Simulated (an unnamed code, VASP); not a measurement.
# AlP in two plane-wave programs, part 3 of 3

Wanted: the spread between two codes on one cell, functional and k mesh. The cell is taken from a series of runs on this material, whose earlier steps may have relaxed, scaled, displaced or heated it; both programs get it as it stands.

VASP 6.6.1 and the unnamed code.

So far: The starting structure; the unnamed code: zone-centre phonons, PBE, pair 1; VASP: zone-centre phonons, PBE, pair 1; Side by side.

## (5) VASP: zone-centre phonons, PBE, pair 2

Level of this step: PBE; plane waves and PAW (Al, P) (VASP).

Second derivatives magnify differences that forces hide, and they need a tight electronic threshold. The cell compared in this pair holds 43.32 Å³, against 42.96 Å³ for the pair before.

INCAR

```
SYSTEM = AlP
PREC = Accurate
ENCUT = 500
EDIFF = 1E-08
NELM = 120
ISMEAR = 0
SIGMA = 0.01
LREAL = .FALSE.
ALGO = Normal
GGA = PE
NBANDS = 10
LORBIT = 11
LWAVE = .FALSE.
LCHARG = .FALSE.
ISIF = 2
IBRION = 8
LEPSILON = .TRUE.
LASPH = .TRUE.
GGA_COMPAT = .FALSE.
EFERMI = MIDGAP
KPAR = 2
```

POSCAR

```
AlP
1.0
    0.0000000000      2.8637216790      2.6411693168
    2.8637216790      0.0000000000      2.6411693168
    2.8637216790      2.8637216790      0.0000000000
Al P
1 1
Direct
    0.0000000000      0.0000000000      0.0000000000
    0.7500000000      0.7500000000      0.7500000000
```

KPOINTS

```
Automatic mesh
0
Gamma
12 12 12
0 0 0
```

PAW data sets: Al and P (PBE family, release 64).

Started as:

```
$ mpirun -np 2 vasp_std
```

Numbers of over 12 decimals in the logs are rounded to 6 here.

What it wrote:

```text
[... set-up lines as in an earlier step ...]
 entering main loop
       N       E                     dE             d eps       ncg     rms          rms(c)
DAV:   1     0.112074487380E+02    0.11207E+02   -0.30047E+03  3308   0.583E+02
DAV:   2    -0.981057503739E+01   -0.21018E+02   -0.20019E+02  4370   0.887E+01
DAV:   3    -0.106534732234E+02   -0.84290E+00   -0.84129E+00  4116   0.179E+01
DAV:   4    -0.106608910553E+02   -0.74178E-02   -0.74167E-02  4072   0.201E+00
[...]
DAV:  14    -0.103282058942E+02    0.28081E-07   -0.16226E-08  3966   0.769E-04    0.112E-03
DAV:  15    -0.103282058706E+02    0.23558E-07   -0.38864E-09  2032   0.327E-04    0.304E-04
DAV:  16    -0.103282058668E+02    0.38453E-08   -0.65607E-10  1732   0.148E-04
   1 F= -.10328206E+02 E0= -.10328206E+02  d E =0.000000E+00
 Linear response reoptimize wavefunctions to high precision
DAV:   1    -0.103282058675E+02   -0.70764E-09   -0.99346E-11  2098   0.618E-05
DAV:   2    -0.103282058675E+02   -0.25238E-10   -0.12555E-11  1718   0.261E-05
 Linear response G [H, r] |phi>, progress :
  Direction:   1
[...]
RMM:  12    -0.496009298842E-01    0.19487E-08    0.14522E-08 16317   0.339E-06    0.136E-06
 first order change of Fermi-energy   0.42513E-04
 force on displaced ion       2 direction 1 :  -8.720  -0.000   0.000
 Born effective charge ion    2 direction 1 :  -2.395   0.000   0.000
 Linear response progress:
  Degree of freedom:   4/  4
       N       E                     dE             d eps       ncg     rms          rms(c)
RMM:   1    -0.490404795669E-01   -0.49040E-01    0.43240E-02 13158   0.145E+00
RMM:   2    -0.482238761481E-01    0.81660E-03   -0.99891E-04  8672   0.209E-01    0.100E-01
RMM:   3    -0.484941111750E-01   -0.27024E-03   -0.94744E-05  9054   0.514E-02    0.554E-02
RMM:   4    -0.489529789062E-01   -0.45887E-03   -0.67354E-05  9011   0.403E-02    0.127E-02
[...]
RMM:  10    -0.489563779984E-01   -0.10441E-06   -0.69477E-10 10097   0.163E-05    0.906E-06
RMM:  11    -0.489564087149E-01   -0.30717E-07    0.73218E-09  9491   0.996E-06    0.129E-06
RMM:  12    -0.489564053688E-01    0.33461E-08    0.16682E-08  9426   0.336E-06    0.107E-06
 first order change of Fermi-energy   0.63392E-03
 force on displaced ion       2 direction 3 :  -0.000  -0.000  -8.455
 Born effective charge ion    2 direction 3 :   0.000   0.000  -2.084
 Born effective charges drift removed
 Linear response finished
```

From OUTCAR (step 5):

```text
  Total       -1.2399117     -1.2399117     -0.0163541      0.0000000      0.0000000      0.0000000
  in kB      -45.8578270    -45.8578270     -0.6048519      0.0000000      0.0000000      0.0000000
  external PRESSURE =     -30.7735019 kB  Pullay stress =       0.0000000 kB

 POSITION                                       TOTAL-FORCE (eV/Angst)
 -----------------------------------------------------------------------------------
      0.00000      0.00000      0.00000         0.000000      0.000000      0.000000
      4.29558      4.29558      3.96175        -0.000000     -0.000000     -0.000000
 -----------------------------------------------------------------------------------
    total drift:                               -0.000000     -0.000000      0.000001

 MACROSCOPIC STATIC DIELECTRIC TENSOR (including local field effects in DFT)
 ------------------------------------------------------
           8.507482     0.000000     0.000000
           0.000000     8.507482     0.000000
           0.000000    -0.000000     8.090265
 ------------------------------------------------------

 MACROSCOPIC STATIC DIELECTRIC TENSOR IONIC CONTRIBUTION
 ------------------------------------------------------
           2.748636     0.000000     0.000000
           0.000000     2.748636     0.000000
           0.000000     0.000000     2.143577
 ------------------------------------------------------

[... 1 part as in an earlier step ...]

[... 1 further part left out ...]
```

## (6) the unnamed code: zone-centre phonons, PBE, pair 2

The same cell, functional and mesh now go to the unnamed code, which takes its cutoff from its data sets.

The cell is taken from a series of runs on this material, whose earlier steps may have relaxed, scaled, displaced or heated it; both programs get it as it stands.

input.yaml

```yaml
crystal:
  lattice:
    - [0.0, 2.863721679, 2.6411693168]
    - [2.863721679, 0.0, 2.6411693168]
    - [2.863721679, 2.863721679, 0.0]
  atoms:
    - { symbol: Al, position: [0.0, 0.0, 0.0] }
    - { symbol: P, position: [0.75, 0.75, 0.75] }
kpoints:
  mp_grid: { grid: [12, 12, 12] }
hamiltonian:
  xc: pbe
  pseudopotentials: { kind: paw, paw: { folder: soft_1 } }
scf:
  occupations: { method: fixed }
output:
  eigenvalues: true
phonons:
  method: dfpt
  dielectric: true
  rigid_motions: translations
```

Started as:

```
$ dft run input.yaml --threads 4 --pin off --max-ram 10240MiB --backend cpu --events-out ev --progress --plain --runs-dir out
```

What it wrote:

```text
[...]
Crystal: 2 atoms, lattice volume = 43.320 Å³
Basis set: ecut = 420 eV, 853 PW (Γ), exchange–correlation on 60×60×60 points (8 copies of the dense FFT grid, shifted against one another)
Bands: 8, of which v1, the nominal top of the filled ones, is band 4 counted from 1 (3 counted from 0)
Symmetry: 8 space group operations
k-points: 868 of 1728 (irreducible under 1 space group operation, time reversal used)
[...]
optical modes at Γ + LO–TO along q̂ = [1.0000, 0.0000, 0.0000]:
      ω (cm⁻¹)  modes    IR ((D/Å)²/amu)
[...]
optical modes at Γ + LO–TO along q̂ = [0.0000, 1.0000, 0.0000]:
      ω (cm⁻¹)  modes    IR ((D/Å)²/amu)
[...]
406.06      1             9.1646
        467.08      1             9.1646
  optical modes at Γ + LO–TO along q̂ = [0.0000, 0.0000, 1.0000]:
      ω (cm⁻¹)  modes    IR ((D/Å)²/amu)
        406.06      2            18.3292
        449.55      1             6.9278
[key lines of the parts left out:]
SCF converged after 8 iterations
Free energy (F): -1294.397013 eV
Fermi energy:    4.679287 eV
```

Wall time 61 s (4 threads of Arm Neoverse V1, shared host); peak memory 1.2 GiB.

## (7) Differences

Compared:

| quantity | unnamed code | VASP | difference |
| --- | --- | --- | --- |
| ε∞ xx | 8.47 | 8.51 | -0.45 % |
| ε∞ yy | 8.47 | 8.51 | -0.45 % |
| ε∞ zz | 8.05 | 8.09 | -0.51 % |
| Born charge of Al1 (mean of the diagonal) (e) | 2.29 | 2.29 | 0.00 |
| Born charge of P2 (mean of the diagonal) (e) | -2.29 | -2.29 | 0.00 |
| optical mode 1 (cm⁻¹) | 399.6 | 399.3 | +0.09 % |
| optical mode 2 to 3 (cm⁻¹) | 406.1 | 405.5 | +0.14 % |

Modes are paired by rising frequency, not by their patterns, so a pair may set unlike modes beside each other; they are those without the splitting of longitudinal modes.

## (8) Summary of results

* r.m.s. difference of the optical zone-centre modes, each program's sorted by frequency (zone-centre phonons, PBE, pair 1): 0.49 cm⁻¹
* r.m.s. difference of the optical zone-centre modes, each program's sorted by frequency (zone-centre phonons, PBE, pair 2): 0.49 cm⁻¹
* difference in ε∞ zz (zone-centre phonons, PBE, pair 2): -0.5 %

The r.m.s. difference of the optical zone-centre modes, each program's sorted by frequency is 0.49 cm⁻¹ (zone-centre phonons, PBE, pair 1). Among the rows given in per cent, the largest difference of the zone-centre phonons, PBE, pair 2 pair is in ε∞ zz, -0.5 %. How closely two codes agree says nothing of how well the functional describes the real material.

[Lines on the potential files, build, host, timing and source positions are cut from VASP's logs without a mark.]

[Logs are printed without paths, hosts, clocks, repeated set-up lines and the standing remarks that a program may print on its own settings, such as how far it seeks lower states.]

[Hosts, paths, dates, database ids (printed as entryN), source tags and the programs' standing remarks are cut or masked in the printed files.]

[VASP runs that did not converge can be left out without a line of their own.]
